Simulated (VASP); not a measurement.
# CaMoO4 (powellite): cell size against the level of theory

Which functional gives the lattice of CaMoO4 (powellite) as experiment finds it, and is a dearer one worth its cost? The levels: LDA, PBEsol, r2SCAN, r2SCAN + rVV10, r2SCAN + D4 and optB88-vdW. The start is a cell from a database of measured crystal structures.

Calculated with VASP 6.6.1; LDA; plane waves and PAW (Ca_sv, Mo_sv, O), in the first sound run; inputs show where later runs differ.

**Measured values to reproduce.**

For CaMoO4, tetragonal scheelite (undoped, solid-state synthesis), “Effect of Gd3+ Substitution on Thermoelectric Power Factor of Paramagnetic Co2+-Doped Calcium Molybdato-Tungstates” (2021, pmc:8269915) gives, by powder XRD: lattice constant a 5.22836 ± 0.00012 Å; lattice constant c 11.4379 ± 0.0004 Å.

Report form: the programs' logs are mostly left out.

## (1) The starting structure

Before any relaxation, the start is as follows. Symmetry: I4_1/a, No. 88, tetragonal system. Conventional cell: a = 5.224 Å, b = 5.224 Å, c = 11.428 Å, α = 90.00°, β = 90.00°, γ = 90.00°. Nearest to Ca lie 8 O at 2.44 to 2.47 Å. Nearest to Mo lie 4 O at 1.77 Å. Nearest to O lie 1 Mo at 1.77 Å and 2 Ca at 2.44 to 2.47 Å. Farther neighbours and most contacts between anions are not listed.

## (2) Relaxation with LDA

The start need not lie at this functional's minimum. ISIF = 3 frees volume, shape and positions, and EDIFFG sets the threshold on forces and stress at which the search stops. LDA, the lowest rung, knows the local density alone.

INCAR

```
SYSTEM = CaMoO4
PREC = Accurate
ENCUT = 560
EDIFF = 1E-06
NELM = 100
ISMEAR = -1
SIGMA = 0.05
LREAL = .FALSE.
ALGO = Normal
GGA = CA
NBANDS = 60
LASPH = .TRUE.
LORBIT = 11
LWAVE = .FALSE.
LCHARG = .FALSE.
KPAR = 8
IBRION = 2
NSW = 60
ISIF = 3
EDIFFG = -0.01
```

POSCAR

```
CaMoO4
1.0
   -5.2236000000      0.0000000000      0.0000000000
    0.0000000000      5.2236000000      0.0000000000
    2.6118000000     -2.6118000000     -5.7142500000
Ca Mo O
2 2 8
Direct
    0.7500000000      0.2500000000      0.5000000000
    0.0000000000      0.0000000000      0.0000000000
    0.2500000000      0.7500000000      0.5000000000
    0.5000000000      0.5000000000      0.0000000000
    0.0175400000      0.9089600000      0.3312000000
    0.6589600000      0.5636600000      0.8312000000
    0.3136600000      0.4222400000      0.3312000000
    0.1722400000      0.2675400000      0.8312000000
    0.7324600000      0.3410400000      0.1688000000
    0.0910400000      0.6863400000      0.6688000000
    0.4363400000      0.8277600000      0.1688000000
    0.5777600000      0.9824600000      0.6688000000
```

KPOINTS

```
Automatic mesh
0
Gamma
4 4 4
0 0 0
```

The projector-augmented-wave data sets are Ca_sv, Mo_sv and O (PBE family, release 64).

The run is started by

```sh
$ mpirun -np 8 vasp_std
```

Elapsed: 6.2 min, on 8 MPI ranks of Intel Xeon 6975P-C (Granite Rapids), shared host; peak memory 2.8 GiB; 44 min of CPU time.

The gap is read on the k-mesh alone, so it is an upper bound where the band edges lie off the mesh. The PAW data sets were made with PBE, though LDA sets exist; this is a small mismatch. The run keeps the 8 symmetry operations of its start, so it cannot find a distortion of lower symmetry.

Relaxation path (22 of 34):

```tsv
step	energy less that of the first step (eV)	largest force (eV/Å)	pressure (GPa)	volume (Å³)
1	0.0000	0.2424	-3.91	155.92
3	-0.0908	0.7248	1.60	149.57
4	-0.1438	0.1804	0.54	147.52
6	-0.1457	0.1252	0.34	147.09
7	-0.1483	0.1150	-0.02	147.39
9	-0.1532	0.0932	-0.54	147.92
10	-0.1570	0.1255	-0.01	147.75
12	-0.1576	0.1878	0.33	147.66
14	-0.1621	0.1685	0.15	147.64
15	-0.1659	0.1422	-0.13	147.62
17	-0.1665	0.1321	-0.28	147.60
18	-0.1684	0.0673	-0.47	147.47
20	-0.1695	0.0492	-0.77	147.23
21	-0.1707	0.0298	-0.39	146.84
23	-0.1712	0.0174	0.01	146.44
25	-0.1712	0.0174	-0.05	146.47
26	-0.1712	0.0156	0.00	146.47
28	-0.1713	0.0183	0.01	146.50
29	-0.1713	0.0116	-0.07	146.53
31	-0.1714	0.0110	-0.16	146.57
32	-0.1714	0.0084	-0.17	146.56
34	-0.1715	0.0082	-0.08	146.46
```

```tsv
conventional cell, symmetrised	before	after	change
a (Å)	5.224	5.144	-1.5 %
b (Å)	5.224	5.144	-1.5 %
c (Å)	11.428	11.069	-3.1 %
volume (Å³/atom)	12.99	12.20	-6.1 %
```

The atoms that moved most (Å, as changes of fractional coordinates times the final cell):

```tsv
atom	dx	dy	dz	length
O7	-0.054	0.007	0.034	0.064
O11	0.054	-0.007	-0.034	0.064
O6	0.007	0.054	0.034	0.064
O10	-0.007	-0.054	-0.034	0.064
O8	-0.007	-0.054	0.034	0.064
O12	0.007	0.054	-0.034	0.064
O5	0.054	-0.007	0.034	0.064
O9	-0.054	0.007	-0.034	0.064
```

The relaxed structure:

```
Ca Mo O
1.0
    -5.14424    0.00000    0.00000
     0.00000    5.14424    0.00000
     2.57212   -2.57212   -5.53436
Ca Mo O
2 2 8
Direct
  0.75000 0.25000 0.50000
  0.00000 0.00000 0.00000
  0.25000 0.75000 0.50000
  0.50000 0.50000 0.00000
  0.00396 0.90451 0.32513
  0.65451 0.57117 0.82513
  0.32117 0.42061 0.32513
  0.17061 0.25396 0.82513
  0.74604 0.34549 0.17487
  0.09549 0.67883 0.67487
  0.42883 0.82939 0.17487
  0.57939 0.99604 0.67487
```

A gap read on the k-mesh alone can miss the band edges.

This step gave:

```
electrons                       : 96
bands                           : 60
irreducible k points            : 14
symmetry operations             : 8
free energy (TOTEN)             : -105.9955 eV
Fermi energy                    : 3.952 eV
pressure                        : -0.07864 GPa
metallic                        : no
valence top at k                : 0, 0, 0
conduction bottom at k          : 0, 0, 0
least direct gap at k           : 0, 0, 0
SCF cycles over all ionic steps : 219
gap on the k-mesh               : 3.311 eV
least direct gap on the k-mesh  : 3.311 eV
```

It ends with a largest force of 0.008 eV/Å and a pressure of -0.08 GPa. The volume lies -6.1 % from that of the database's start, which holds the thermal and zero-point expansion of its experiment. LDA is known to overbind. The conventional cell has a = 5.144 and c = 11.069 Å.

## (3) Relaxation with PBEsol

This step: PBEsol; plane waves and PAW (Ca_sv, Mo_sv, O) (VASP 6.6.1).

PBEsol restores the gradient expansion of exchange and is tuned for the cells of solids.

INCAR, as its differences from that of step 2:

```diff
@@ -9,3 +9,3 @@
 ALGO = Normal
-GGA = CA
+GGA = PS
 NBANDS = 60
```

POSCAR is that of step 2.

KPOINTS is that of step 2.

The run is started by

```sh
$ mpirun -np 8 vasp_std
```

Run time: 3.5 min. Hardware: 8 MPI ranks; peak memory 3.2 GiB; 24 min of CPU time.

The PAW data sets were made with PBE, which is usual practice but a small mismatch for other functionals.

Step by step:

```tsv
step	energy less that of the first step (eV)	largest force (eV/Å)	pressure (GPa)	volume (Å³)
1	0.0000	0.3235	0.18	155.92
2	0.0089	0.4173	-3.00	156.26
3	-0.0084	0.0332	-1.15	156.06
4	-0.0173	0.0439	-0.29	154.31
5	-0.0180	0.0502	0.07	153.64
6	-0.0180	0.0497	0.04	153.69
7	-0.0190	0.0432	0.05	153.65
8	-0.0210	0.0299	0.10	153.53
9	-0.0216	0.0537	0.18	153.30
10	-0.0219	0.0395	0.15	153.38
11	-0.0200	0.1346	-0.80	153.74
12	-0.0220	0.0108	-0.04	153.45
13	-0.0221	0.0073	-0.01	153.38
```

```tsv
conventional cell, symmetrised	before	after	change
a (Å)	5.224	5.211	-0.2 %
b (Å)	5.224	5.211	-0.2 %
c (Å)	11.428	11.297	-1.1 %
volume (Å³/atom)	12.99	12.78	-1.6 %
```

The atoms that moved most (Å, as changes of fractional coordinates times the final cell):

```tsv
atom	dx	dy	dz	length
O11	0.020	-0.003	-0.017	0.027
O9	-0.020	0.003	-0.017	0.027
O12	0.003	0.020	-0.017	0.027
O5	0.020	-0.003	0.017	0.027
O7	-0.020	0.003	0.017	0.027
O8	-0.003	-0.020	0.017	0.027
O6	0.003	0.020	0.017	0.027
O10	-0.003	-0.020	-0.017	0.027
```

The relaxed structure:

```cif
data_structure
_symmetry_space_group_name_H-M 'P 1'
_symmetry_Int_Tables_number 1
_cell_length_a 5.2109
_cell_length_b 5.2109
_cell_length_c 6.7441
_cell_angle_alpha 112.726
_cell_angle_beta 112.726
_cell_angle_gamma 90.000
_cell_volume 153.38
loop_
_atom_site_label
_atom_site_type_symbol
_atom_site_fract_x
_atom_site_fract_y
_atom_site_fract_z
_atom_site_occupancy
Ca1 Ca 0.75000 0.25000 0.50000 1
Ca2 Ca 0.00000 0.00000 0.00000 1
Mo3 Mo 0.25000 0.75000 0.50000 1
Mo4 Mo 0.50000 0.50000 0.00000 1
O5 O 0.01216 0.90687 0.32825 1
O6 O 0.65687 0.56609 0.82825 1
O7 O 0.31609 0.42138 0.32825 1
O8 O 0.17138 0.26216 0.82825 1
O9 O 0.73784 0.34313 0.17175 1
O10 O 0.09313 0.68391 0.67175 1
O11 O 0.43391 0.82862 0.17175 1
O12 O 0.57862 0.98784 0.67175 1
```

Numbers from this step:

* free energy (TOTEN): -100.4848 eV
* Fermi energy: 3.634 eV
* pressure: -0.01349 GPa
* SCF cycles over all ionic steps: 104
* gap on the k-mesh: 3.357 eV
* least direct gap on the k-mesh: 3.357 eV

It ends at 12.78 Å³/atom, -1.6 % from the start, with -0.01 GPa left. The conventional cell has a = 5.211 and c = 11.297 Å.

## (4) Relaxation with r2SCAN

This step: r2SCAN; plane waves and PAW (Ca_sv, Mo_sv, O) (VASP 6.6.1).

r2SCAN adds the kinetic-energy density, costs more than a GGA and is run with LASPH.

INCAR, as its differences from that of step 3:

```diff
@@ -9,5 +9,5 @@
 ALGO = Normal
-GGA = PS
+METAGGA = R2SCAN
+LASPH = .TRUE.
 NBANDS = 60
-LASPH = .TRUE.
 LORBIT = 11
```

POSCAR is that of step 3.

KPOINTS is that of step 3.

The run is started by

```sh
$ mpirun -np 8 vasp_std
```

Wall time 7.1 min (8 MPI ranks); peak memory 3.5 GiB.

Step by step:

```tsv
step	energy less that of the first step (eV)	largest force (eV/Å)	pressure (GPa)	volume (Å³)
1	0.0000	0.2705	1.37	155.92
2	0.0414	0.6744	-3.81	158.43
3	-0.0067	0.0371	-0.10	156.59
4	-0.0067	0.0379	-0.07	156.58
5	-0.0074	0.0355	-0.04	156.48
6	-0.0087	0.0306	0.04	156.19
7	-0.0078	0.0353	0.19	155.61
8	-0.0089	0.0303	0.08	156.02
9	-0.0095	0.0232	-0.04	156.09
10	-0.0097	0.0291	-0.17	156.15
11	-0.0094	0.0695	0.33	155.91
12	-0.0099	0.0059	0.00	156.07
```

```tsv
conventional cell, symmetrised	before	after	change
a (Å)	5.224	5.236	+0.2 %
b (Å)	5.224	5.236	+0.2 %
c (Å)	11.428	11.385	-0.4 %
volume (Å³/atom)	12.99	13.01	+0.1 %
```

The atoms that moved most (Å, as changes of fractional coordinates times the final cell):

```tsv
atom	dx	dy	dz	length
O7	-0.014	0.006	0.007	0.017
O11	0.014	-0.006	-0.007	0.017
O8	-0.006	-0.014	0.007	0.017
O5	0.014	-0.006	0.007	0.017
O9	-0.014	0.006	-0.007	0.017
O12	0.006	0.014	-0.007	0.017
O10	-0.006	-0.014	-0.007	0.017
O6	0.006	0.014	0.007	0.017
```

The relaxed structure:

```xyz
12
Lattice="-5.2361 0.0000 0.0000 0.0000 5.2361 0.0000 2.6181 -2.6181 -5.6926" Properties=species:S:1:pos:R:3 pbc="T T T"
Ca   -2.6181    0.0000   -2.8463
Ca    0.0000    0.0000    0.0000
Mo    0.0000    2.6181   -2.8463
Mo   -2.6181    2.6181    0.0000
O     0.7897    3.8861   -1.8785
O    -1.2680    0.7897   -4.7248
O    -0.7897    1.3500   -1.8785
O     1.2680   -0.7897   -4.7248
O    -3.4078    1.3500   -0.9677
O     1.2680    1.8284   -3.8140
O    -1.8284    3.8861   -0.9677
O    -1.2680    3.4078   -3.8140
```

It ends at 13.01 Å³/atom, +0.1 % from the start, with 0.00 GPa left. The conventional cell has a = 5.236 and c = 11.385 Å.

## (5) Relaxation with r2SCAN + rVV10

This step: r2SCAN with rVV10; plane waves and PAW (Ca_sv, Mo_sv, O) (VASP 6.6.1).

LUSE_VDW switches on a nonlocal correlation term for dispersion.

INCAR, as its differences from that of step 4:

```diff
@@ -10,2 +10,6 @@
 METAGGA = R2SCAN
+LUSE_VDW = .TRUE.
+IVDW_NL = 2
+BPARAM = 11.95
+CPARAM = 0.0093
 LASPH = .TRUE.
```

POSCAR is that of step 4.

KPOINTS is that of step 4.

The run is started by

```sh
$ mpirun -np 8 vasp_std
```

Run time: 21 min. Hardware: 8 MPI ranks; peak memory 5.8 GiB.

Step by step:

```tsv
step	energy less that of the first step (eV)	largest force (eV/Å)	pressure (GPa)	volume (Å³)
1	0.0000	0.3222	0.23	155.92
2	0.0120	0.4580	-3.12	156.35
3	-0.0079	0.0467	-1.08	156.08
4	-0.0160	0.0561	-0.23	154.48
5	-0.0167	0.0616	0.11	153.87
6	-0.0181	0.0552	0.06	153.83
7	-0.0210	0.0437	-0.07	153.71
8	-0.0208	0.0763	-0.34	153.47
9	-0.0220	0.0512	-0.19	153.60
10	-0.0193	0.1695	0.97	153.08
11	-0.0222	0.0089	0.05	153.48
```

```tsv
conventional cell, symmetrised	before	after	change
a (Å)	5.224	5.211	-0.2 %
b (Å)	5.224	5.211	-0.2 %
c (Å)	11.428	11.306	-1.1 %
volume (Å³/atom)	12.99	12.79	-1.6 %
```

The atoms that moved most (Å, as changes of fractional coordinates times the final cell):

```tsv
atom	dx	dy	dz	length
O10	-0.005	-0.026	-0.014	0.030
O6	0.005	0.026	0.014	0.030
O11	0.026	-0.005	-0.014	0.030
O7	-0.026	0.005	0.014	0.030
O9	-0.026	0.005	-0.014	0.030
O5	0.026	-0.005	0.014	0.030
O12	0.005	0.026	-0.014	0.030
O8	-0.005	-0.026	0.014	0.030
```

Final coordinates:

```cif
data_structure
_symmetry_space_group_name_H-M 'P 1'
_symmetry_Int_Tables_number 1
_cell_length_a 5.2106
_cell_length_b 5.2106
_cell_length_c 6.7478
_cell_angle_alpha 112.712
_cell_angle_beta 112.712
_cell_angle_gamma 90.000
_cell_volume 153.48
loop_
_atom_site_label
_atom_site_type_symbol
_atom_site_fract_x
_atom_site_fract_y
_atom_site_fract_z
_atom_site_occupancy
Ca1 Ca 0.75000 0.25000 0.50000 1
Ca2 Ca 0.00000 0.00000 0.00000 1
Mo3 Mo 0.25000 0.75000 0.50000 1
Mo4 Mo 0.50000 0.50000 0.00000 1
O5 O 0.01133 0.90667 0.32867 1
O6 O 0.65667 0.56734 0.82867 1
O7 O 0.31734 0.42201 0.32867 1
O8 O 0.17201 0.26133 0.82867 1
O9 O 0.73867 0.34333 0.17133 1
O10 O 0.09333 0.68266 0.67133 1
O11 O 0.43266 0.82799 0.17133 1
O12 O 0.57799 0.98867 0.67133 1
```

It ends at 12.79 Å³/atom, -1.6 % from the start, with 0.05 GPa left. The conventional cell has a = 5.211 and c = 11.306 Å. Against plain r2SCAN, the dispersion term moves a by -0.5 % and c by -0.7 %.

## (6) Relaxation with r2SCAN + D4

This step: r2SCAN with D4; plane waves and PAW (Ca_sv, Mo_sv, O) (VASP 6.6.1).

A dispersion term adds the long-range attraction that semilocal functionals lack. D4 lets the coefficients depend on atomic charges too.

INCAR, as its differences from that of step 5:

```diff
@@ -10,6 +10,7 @@
 METAGGA = R2SCAN
-LUSE_VDW = .TRUE.
-IVDW_NL = 2
-BPARAM = 11.95
-CPARAM = 0.0093
+IVDW = 13
+VDW_S6 = 1
+VDW_S8 = 0.6018749
+VDW_A1 = 0.51559235
+VDW_A2 = 5.77342911
 LASPH = .TRUE.
```

POSCAR is that of step 5.

KPOINTS is that of step 5.

The run is started by

```sh
$ mpirun -np 8 vasp_std
```

Elapsed: 8.8 min, on 8 MPI ranks; peak memory 3.3 GiB.

It ends at 12.87 Å³/atom, -1.0 % from the start, with -0.02 GPa left. The conventional cell has a = 5.220 and c = 11.334 Å. Against plain r2SCAN, the dispersion term moves a by -0.3 % and c by -0.4 %.

## (7) Relaxation with optB88-vdW

This step: optB88-vdW; plane waves and PAW (Ca_sv, Mo_sv, O) (VASP 6.6.1).

optB88-vdW pairs nonlocal correlation with a B88-type exchange refitted to the binding of molecular dimers.

INCAR, as its differences from that of step 6:

```diff
@@ -9,8 +9,7 @@
 ALGO = Normal
-METAGGA = R2SCAN
-IVDW = 13
-VDW_S6 = 1
-VDW_S8 = 0.6018749
-VDW_A1 = 0.51559235
-VDW_A2 = 5.77342911
+GGA = BO
+AGGAC = 0
+LUSE_VDW = .TRUE.
+PARAM1 = 0.1833333333
+PARAM2 = 0.22
 LASPH = .TRUE.
```

POSCAR is that of step 6.

KPOINTS is that of step 6.

The run is started by

```sh
$ mpirun -np 8 vasp_std
```

It took 17 min on 8 MPI ranks; peak memory 6.5 GiB.

It ends at 13.08 Å³/atom, +0.7 % from the start, with -0.05 GPa left. The conventional cell has a = 5.243 and c = 11.421 Å.

## (8) The cells as a table

This step: relaxed cells at several levels; plane waves and PAW (VASP 6.6.1).

This step runs nothing: it gathers the runs above.

Lengths are those of the conventional cell; cost is the wall time of each run, as given at its step, times its ranks, without the set-up around it. Results by level, by row:

```tsv
level	volume (Å³/atom)	change from the start (%)	a (Å)	c (Å)	cost (core minutes)
LDA	12.2	-6.1	5.144	11.07	49.6
PBEsol	12.78	-1.6	5.211	11.3	27.6
r2SCAN	13.01	0.1	5.236	11.38	57.1
r2SCAN + rVV10	12.79	-1.6	5.211	11.31	170
r2SCAN + D4	12.87	-1	5.22	11.33	70
optB88-vdW	13.08	0.7	5.243	11.42	137
```

## (9) What came out

```yaml
volume_lda: 12.20 Å³/atom
volume_pbesol: 12.78 Å³/atom
volume_r2scan: 13.01 Å³/atom
volume_r2scan_rvv10: 12.79 Å³/atom
volume_r2scan_d4: 12.87 Å³/atom
volume_optb88_vdw: 13.08 Å³/atom
```

**Reading.** For CaMoO4 (powellite) the levels give volumes between 12.20 Å³/atom (LDA) and 13.08 Å³/atom (optB88-vdW), a spread of 7.2 %, while the cost of the finished runs spans a factor of 6.2. Within 1 % of experiment on every length: r2SCAN, r2SCAN + D4 and optB88-vdW. The nearest, optB88-vdW, took 2.4 times the core time of r2SCAN and lowers the largest miss from 0.46 to 0.29 %. Thermal and zero-point expansion, often some tenths of a per cent in length, bear on this order: with the measured lengths lowered by an assumed 0.4 % the nearest becomes r2SCAN + D4. The costs hold the number of ionic steps as well as the price of the functional. Adding rVV10 to r2SCAN changes the volume by -1.7 % (a by -0.5 % and c by -0.7 %). Adding D4 to r2SCAN changes the volume by -1.1 % (a by -0.3 % and c by -0.4 %). Within 0.02 Å all end in space group I4_1/a; the runs can't lower the symmetry of the start. Each is a single relaxation on the plane waves of the start cell, so larger changes of volume carry a basis-set error that was not tested here.

Comparison with the measured values:

```
              quantity  measured              LDA           PBEsol           r2SCAN   r2SCAN + rVV10      r2SCAN + D4       optB88-vdW
lattice constant a (Å)   5.22836   5.144 (-1.6 %)   5.211 (-0.3 %)   5.236 (+0.1 %)   5.211 (-0.3 %)   5.220 (-0.2 %)   5.243 (+0.3 %)
lattice constant c (Å)   11.4379  11.069 (-3.2 %)  11.297 (-1.2 %)  11.385 (-0.5 %)  11.306 (-1.2 %)  11.334 (-0.9 %)  11.421 (-0.1 %)
```

Measured values from pmc:8269915 (2021).

Verdict: For the lattice constant a, of the levels listed nearest comes r2SCAN (+0.1 %, good agreement) and farthest LDA (-1.6 %, a clear miss). For the lattice constant c, of the levels listed nearest comes optB88-vdW (-0.1 %, good agreement) and farthest LDA (-3.2 %, a clear miss). The grades are ours: good and fair within 0.7 and 1.5 % for the lattice constant a and 0.8 and 2 % for the lattice constant c. Zero-point motion and thermal expansion are not in the computed lattice constants.

[Lines on the potential files, build, host, timing and source positions are cut from VASP's logs without a mark.]

[Logs are printed without paths, hosts, clocks, repeated set-up lines and the standing remarks that a program may print on its own settings, such as how far it seeks lower states.]

[Hosts, paths, dates, database ids (printed as entryN), source tags and the programs' standing remarks are cut or masked in the printed files.]

[A measured line is paired with the nearest computed mode of its activity, which favours agreement.]

[In band tables of VASP the shares of atoms and orbitals are scaled to a sum of 1 inside the atoms' spheres.]
